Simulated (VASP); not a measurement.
# Si31S (a cell with a defect) in VASP: a series of runs, part 2 of 2

VASP 6.6.1. Earlier steps stand in the parts before.

### 3 Single point, PBE

Contents of INCAR:

```
SYSTEM = Si31S
PREC     = Accurate       ! precision mode
ENCUT    = 400            ! plane-wave cutoff, eV
EDIFF    = 1E-6           ! SCF threshold, eV
ISMEAR   = 0              ! smearing method
SIGMA    = 0.01           ! smearing width, eV
LREAL    = Auto         
LASPH    = .TRUE.         ! aspherical terms in the spheres
NELM     = 120            ! most SCF steps
ALGO     = Normal         ! electronic algorithm
ISIF     = 2              ! what is computed and relaxed
LWAVE    = .FALSE.        ! write WAVECAR
LCHARG   = .FALSE.        ! write CHGCAR
GGA      = PE             ! functional
NBANDS   = 87             ! bands
GGA_COMPAT= .FALSE.
```

Contents of KPOINTS:

```
Automatic mesh
0
Gamma
  1 1 1
  0.25 0.25 0.25
```

Contents of POSCAR:

```
Si31S
1.0
   -5.4697269702      5.4697269702      5.4697269702
    5.4697269702     -5.4697269702      5.4697269702
    5.4697269702      5.4697269702     -5.4697269702
Si S
31 1
Direct
   -0.0005056154     -0.0009248079      0.2500810506
   -0.0004915035      0.2497969021     -0.0005259722
   -0.0007817251      0.4988459133      0.7497951413
   -0.0007941856      0.7496341352      0.4993276530
    0.2498004415     -0.0008768334     -0.0004683660
    0.2486290780      0.2483362130      0.7484179761
    0.2387115889      0.4990451569      0.4991897348
    0.2484393887      0.7481399355      0.2484628064
    0.4992267104     -0.0013904186      0.7498920932
    0.4993737884      0.2384232037      0.4995881489
    0.4991899132      0.4992126403      0.2387078081
    0.4993806762      0.7496881542     -0.0007660026
    0.7495348304     -0.0012027238      0.4991902045
    0.7484196968      0.2483848359      0.2486769127
    0.7494736355      0.4987982827     -0.0008833259
    0.7597805192      0.7596214607      0.7599311735
   -0.0009738454     -0.0011685856      0.4991634375
   -0.0016368607      0.2481489028      0.2484250482
   -0.0011058191      0.4986984496     -0.0008881644
   -0.0000511770      0.7489049286      0.7492706437
    0.2487703966     -0.0015877653      0.2489164764
    0.2485886333      0.2484369602     -0.0014710554
    0.2495190739      0.4991631386      0.7500330798
    0.2492068339      0.7496781752      0.4992131408
    0.4990910894     -0.0011632888     -0.0007585868
    0.4990862155      0.2485966116      0.7499138628
    0.4990412973      0.7496780198      0.2489696099
    0.7493534586     -0.0001636802      0.7494710319
    0.7499193491      0.2489991230      0.4993502510
    0.7499669015      0.4991808588      0.2494084986
    0.7493266372      0.7491198971      0.0001534867
    0.4991206018      0.4991220309      0.4993198019
```

Potentials or basis: VASP PAW PBE potentials, release 64 (Si, S).

Launch:

```bash
> cat potpaw_PBE.64/Si/POTCAR potpaw_PBE.64/S/POTCAR > POTCAR
> mpirun -np 1 vasp_std > vasp.out
```

OUTCAR:

```text
SYSTEM = Si31S
   PREC = Accurate
   ENCUT = 400
   EDIFF = 1E-6
   ISMEAR = 0
   LREAL = Auto
   LASPH = .TRUE.
   NELM = 120
   ISIF = 2
   GGA = PE

 ion  position               nearest neighbor table
   1  0.999  0.999  0.250-  17 2.36  21 2.37  18 2.37  31 2.37
   2  1.000  0.250  0.999-  19 2.36  22 2.37  18 2.37  28 2.37
   3  0.999  0.499  0.750-  19 2.36  29 2.37  20 2.37  23 2.37
   4  0.999  0.750  0.499-  17 2.36  30 2.37  20 2.37  24 2.37
   5  0.250  0.999  1.000-  25 2.36  21 2.37  22 2.37  20 2.37
   6  0.249  0.248  0.748-  17 2.36  26 2.37  23 2.37  22 2.37
[... 24 lines left out ...]
  31  0.749  0.749  0.000-  16 2.34  12 2.37   1 2.37  15 2.37
  32  0.499  0.499  0.499-   7 2.47  16 2.47  11 2.47  10 2.47

  LATTYP: Found a body centered cubic cell.
 ALAT       =    10.9394539404

  Lattice vectors:

 A1 = (  -5.4697269702,   5.4697269702,   5.4697269702)
 A2 = (   5.4697269702,  -5.4697269702,   5.4697269702)
 A3 = (   5.4697269702,   5.4697269702,  -5.4697269702)

Analysis of symmetry for initial positions (statically):
=====================================================================
 Subroutine PRICEL returns:
 Original cell was already a primitive cell.

 Routine SETGRP: Setting up the symmetry group for a
 body centered cubic supercell.

 Subroutine GETGRP returns: Found  1 space group operations
 (whereof  1 operations were pure point group operations)
 out of a pool of 48 trial point group operations.

The static configuration has the point symmetry C_1 .

Analysis of symmetry for dynamics (positions and initial velocities):
=====================================================================
 Subroutine PRICEL returns:
 Original cell was already a primitive cell.

 Routine SETGRP: Setting up the symmetry group for a
 body centered cubic supercell.

 Subroutine GETGRP returns: Found  1 space group operations
 (whereof  1 operations were pure point group operations)
 out of a pool of 48 trial point group operations.

[... 161 lines left out ...]
   GGA     = PE    functional components
   LHFCALC =     F    Hartree Fock is set to
   AEXX    =    0.0000 exact exchange contribution
   IVDW    =     0    specifies the selected vdW correction
   LEPSILON=     F    determine dielectric tensor
   LRPA    =     F    only Hartree local field effects (RPA)
 non-spin polarized calculation
 Gauss-broadening in eV      SIGMA  =   0.01
  energy-cutoff  :      400.00
  volume of cell :      654.57
 maximum number of plane-waves:     11872
 NGX is ok and might be reduce to    64
   NGX = 31   NGY = 31   NGZ = 31

 number of electron     129.9999982 magnetization

 Free energy of the ion-electron system (eV)
  ---------------------------------------------------
  ext. energy  EPLUGINS =         0.00000000
  ---------------------------------------------------
  free energy    TOTEN  =      -168.88241768 eV

  energy without entropy =     -168.88241768  energy(sigma->0) =     -168.88241768

 E-fermi :   6.1023     XC(G=0):  -9.3203

 val. band max:        6.0199161301   @ k =   0.2500   0.2500   0.2500
 cond. band min:       6.8966813107   @ k =   0.2500   0.2500   0.2500
 fundamental gap:      0.8767651806
 Fermi energy:         6.1022668046

 k-point     1 :       0.2500    0.2500    0.2500
  band No.  band energies     occupation
      1      -8.4314      2.00000
      2      -5.4295      2.00000
      3      -5.4291      2.00000
      4      -5.4278      2.00000
      5      -4.9219      2.00000
      6      -3.6600      2.00000
[... 69 lines left out ...]
     76       7.2462      0.00000
     77       7.3856      0.00000
 [bands above 77 left out]

------------------------ aborting loop because EDIFF is reached ----------------------------------------

  FORCE on cell =-STRESS in cart. coord.  units (eV):
  Direction    XX          YY          ZZ          XY          YZ          ZX
  --------------------------------------------------------------------------------------
  -------------------------------------------------------------------------------------
  Total        2.0458929      2.0679256      2.0618695      0.0052665     -0.0514499      0.0219061
  in kB        5.0076797      5.0616084      5.0467852      0.0128907     -0.1259327      0.0536189
  external PRESSURE =       5.0386911 kB  Pullay stress =       0.0000000 kB

 VOLUME and BASIS-vectors are now :
 -----------------------------------------------------------------------------
  energy-cutoff  :      400.00
  volume of cell :      654.57
      direct lattice vectors                 reciprocal lattice vectors
    -5.469726970  5.469726970  5.469726970     0.000000000  0.091412241  0.091412241
     5.469726970 -5.469726970  5.469726970     0.091412241  0.000000000  0.091412241
     5.469726970  5.469726970 -5.469726970     0.091412241  0.091412241  0.000000000

 POSITION                                       TOTAL-FORCE (eV/Angst)
 -----------------------------------------------------------------------------------
      1.36558      1.37017      9.56375         0.002180     -0.011390      0.003498
      1.36613      9.56757      1.36651        -0.006679     -0.002021     -0.013619
      1.36427      6.83807      4.09283         0.005515      0.000397      0.005588
      1.36610      4.09627      6.83449        -0.002569      0.005548     -0.005738
      9.56576      1.36857      1.36411        -0.002825     -0.004848      0.003593
      4.09204      4.09524     -1.37538         0.008689      0.001042     -0.003181
[... 24 lines left out ...]
     -0.00029      0.00197      8.19525        -0.014465      0.004077     -0.004098
      2.73115      2.73114      2.72897        -0.000277      0.002662      0.001785
 -----------------------------------------------------------------------------------
    total drift:                               -0.031445     -0.016525     -0.035488

  FREE ENERGIE OF THE ION-ELECTRON SYSTEM (eV)
  ---------------------------------------------------
  free  energy   TOTEN  =      -168.8824176796 eV

  energy  without entropy=     -168.8824176796  energy(sigma->0) =     -168.88241768
```

OSZICAR:

```text
N       E                     dE             d eps       ncg     rms          rms(c)
DAV:   1     0.291791637611E+03    0.29179E+03   -0.42837E+04   174   0.101E+03
DAV:   2    -0.142031970254E+03   -0.43382E+03   -0.41065E+03   213   0.164E+02
DAV:   3    -0.171271365784E+03   -0.29239E+02   -0.28437E+02   212   0.390E+01
DAV:   4    -0.172051173579E+03   -0.77981E+00   -0.77359E+00   204   0.772E+00
DAV:   5    -0.172077215113E+03   -0.26042E-01   -0.26013E-01   212   0.126E+00    0.230E+01
DAV:   6    -0.169773109596E+03    0.23041E+01   -0.16423E+00   212   0.326E+00    0.144E+01
DAV:   7    -0.168865521098E+03    0.90759E+00   -0.32912E+00   204   0.416E+00    0.228E+00
DAV:   8    -0.168877612816E+03   -0.12092E-01   -0.30417E-01   204   0.151E+00    0.102E+00
DAV:   9    -0.168879908303E+03   -0.22955E-02   -0.37371E-02   204   0.435E-01    0.354E-01
DAV:  10    -0.168880809210E+03   -0.90091E-03   -0.25749E-03   204   0.148E-01    0.184E-01
DAV:  11    -0.168882331358E+03   -0.15221E-02   -0.24191E-03   188   0.126E-01    0.714E-02
DAV:  12    -0.168882388942E+03   -0.57584E-04   -0.22252E-04   188   0.405E-02    0.445E-02
DAV:  13    -0.168882422820E+03   -0.33877E-04   -0.64050E-05   188   0.222E-02    0.216E-02
DAV:  14    -0.168882416753E+03    0.60667E-05   -0.55138E-06   188   0.620E-03    0.173E-02
DAV:  15    -0.168882417680E+03   -0.92654E-06   -0.21097E-06   148   0.284E-03
   1 F= -.16888242E+03 E0= -.16888242E+03  d E =-.199143E-31
```

Wall time 67 s (1 thread of Intel Xeon Platinum 8559C (Emerald Rapids), shared host); peak memory 0.5 GiB.

Results:

| Quantity | Value |
| --- | --- |
| Free energy | -168.8824 eV |
| Pressure | 0.5 GPa |
| Largest force | 0.039 eV/Å |
| Band gap on the k mesh | 0.88 eV |

Forces in eV/Å, atoms in the order of the input:
```
Si   0.002 -0.011  0.003
Si  -0.007 -0.002 -0.014
Si   0.006  0.000  0.006
Si  -0.003  0.006 -0.006
Si  -0.003 -0.005  0.004
Si   0.009  0.001 -0.003
Si   0.016 -0.022 -0.028
Si   0.007  0.006  0.001
Si   0.004 -0.009  0.008
Si  -0.022  0.015 -0.016
Si  -0.025 -0.016  0.020
Si  -0.007 -0.002 -0.004
Si   0.000  0.003  0.001
Si   0.004  0.003  0.008
Si   0.001 -0.002  0.006
Si   0.015  0.023  0.023
Si   0.013 -0.001  0.003
Si   0.008  0.014  0.003
Si   0.009 -0.006  0.014
Si   0.005  0.001 -0.005
Si  -0.008 -0.012 -0.001
Si  -0.008  0.008 -0.003
Si  -0.007 -0.002 -0.013
Si  -0.006 -0.003  0.006
Si   0.013 -0.005  0.003
Si   0.012  0.005  0.000
Si   0.016  0.009 -0.007
Si  -0.011 -0.006  0.000
Si  -0.011  0.000  0.005
Si  -0.009  0.003 -0.012
Si  -0.014  0.004 -0.004
S    0.000  0.003  0.002
```

Caveat: the k points lie up to 0.81 Å⁻¹ apart.

### 4 Single point, PBE

Contents of INCAR:

```
  ALGO = Normal
  EDIFF = 1E-6
  ENCUT = 400
  GGA = PE
  GGA_COMPAT = F
  ISIF = 2
  ISMEAR = 0
  LASPH = T
  LCHARG = T
  LELF = T
  LREAL = Auto
  LVHAR = T
  LWAVE = F
  NBANDS = 87
  NELECT = 128.0
  NELM = 120
  PREC = Accurate
  SIGMA = 0.01
```

KPOINTS is that of step 3.

Contents of POSCAR:

```
Si31S
1.0
   -5.4697269702      5.4697269702      5.4697269702
    5.4697269702     -5.4697269702      5.4697269702
    5.4697269702      5.4697269702     -5.4697269702
Si S
31 1
Direct
   -0.0002778253     -0.0003439857      0.2499136804
   -0.0003582406      0.2496426016     -0.0002911173
    0.0022719607      0.5008532229      0.7512089808
    0.0020442274      0.7508801111      0.5009392244
    0.2498087120     -0.0004756357     -0.0002767307
    0.2507983154      0.2505838222      0.7520635293
    0.2435085573      0.5008713099      0.5010219731
    0.2507846135      0.7518745261      0.2508138314
    0.5009053930      0.0019870566      0.7511765707
    0.5009393457      0.2433005878      0.5009422776
    0.5008856495      0.5007434264      0.2437864379
    0.5009587978      0.7508940239      0.0023160362
    0.7510729387      0.0020556374      0.5010522711
    0.7518845330      0.2505707246      0.2507605132
    0.7510990801      0.5008076801      0.0022248531
    0.7582478956      0.7580497816      0.7582861745
    0.0009097114      0.0007935096      0.5009654274
    0.0006998570      0.2475471995      0.2476673957
    0.0009330127      0.5007640701      0.0010040978
    0.0011483592      0.7476862950      0.7478643256
    0.2475735681      0.0005594918      0.2476250768
    0.2476037665      0.2474521881      0.0007927802
    0.2541199269      0.5007602662      0.7543722339
    0.2540065759      0.7541875363      0.5009846742
    0.5008427694      0.0006642969      0.0009976422
    0.5009627485      0.2538803917      0.7543104766
    0.5009464268      0.7540726743      0.2541793842
    0.7477577994      0.0009389594      0.7478887573
    0.7543530244      0.2539479053      0.5010155717
    0.7541394935      0.5007163565      0.2540692290
    0.7478470261      0.7476982455      0.0011861496
    0.5009178459      0.5007388008      0.5009585833
```

Launch:

```bash
> cat potpaw_PBE.64/Si/POTCAR potpaw_PBE.64/S/POTCAR > POTCAR
> mpirun -np 1 vasp_std > vasp.out
```

Run time: 70 s. Hardware: 1 thread of Intel Xeon Platinum 8559C (Emerald Rapids), shared host; peak memory 0.53 GiB.

Results (log left out):

- Free energy: -180.8822 eV
- Largest force: 0.035 eV/Å

Forces in eV/Å, atoms in the order of the input:
```
Si   0.000  0.002 -0.005
Si   0.002  0.001  0.004
Si   0.001 -0.002 -0.004
Si   0.001 -0.001  0.006
Si   0.001  0.002  0.001
Si  -0.001 -0.001 -0.001
Si   0.015 -0.015 -0.017
Si   0.000  0.000 -0.004
Si   0.003  0.002 -0.002
Si  -0.015  0.017 -0.014
Si  -0.019 -0.021  0.020
Si  -0.002 -0.002  0.004
Si  -0.005  0.003  0.002
Si  -0.001  0.004  0.001
Si   0.000  0.001  0.000
Si   0.019  0.015  0.019
Si   0.002  0.002 -0.002
Si   0.006  0.000 -0.002
Si   0.001  0.001  0.002
Si   0.004  0.000 -0.004
Si   0.000  0.006  0.000
Si   0.001 -0.001  0.005
Si  -0.001 -0.010  0.001
Si  -0.003  0.000 -0.009
Si   0.000  0.000  0.004
Si  -0.005 -0.001  0.000
Si  -0.005  0.000  0.000
Si  -0.003  0.006  0.000
Si   0.003 -0.003 -0.009
Si  -0.001 -0.007  0.002
Si   0.002  0.001  0.004
S    0.002  0.001 -0.002
```

Levels at points of the mesh, in eV from the Fermi level:
```csv
k point,band 62,band 63,band 64,band 65,band 66,band 67
"(0.25, 0.25, 0.25)",-0.08,-0.08,-0.08,0.96,1.83,1.83
```

Caveat: the k points lie up to 0.81 Å⁻¹ apart; the cell carries a net charge on a neutralising background, which shifts energy and pressure; the cell is charged against a uniform background, so pressure and absolute levels hang on convention.
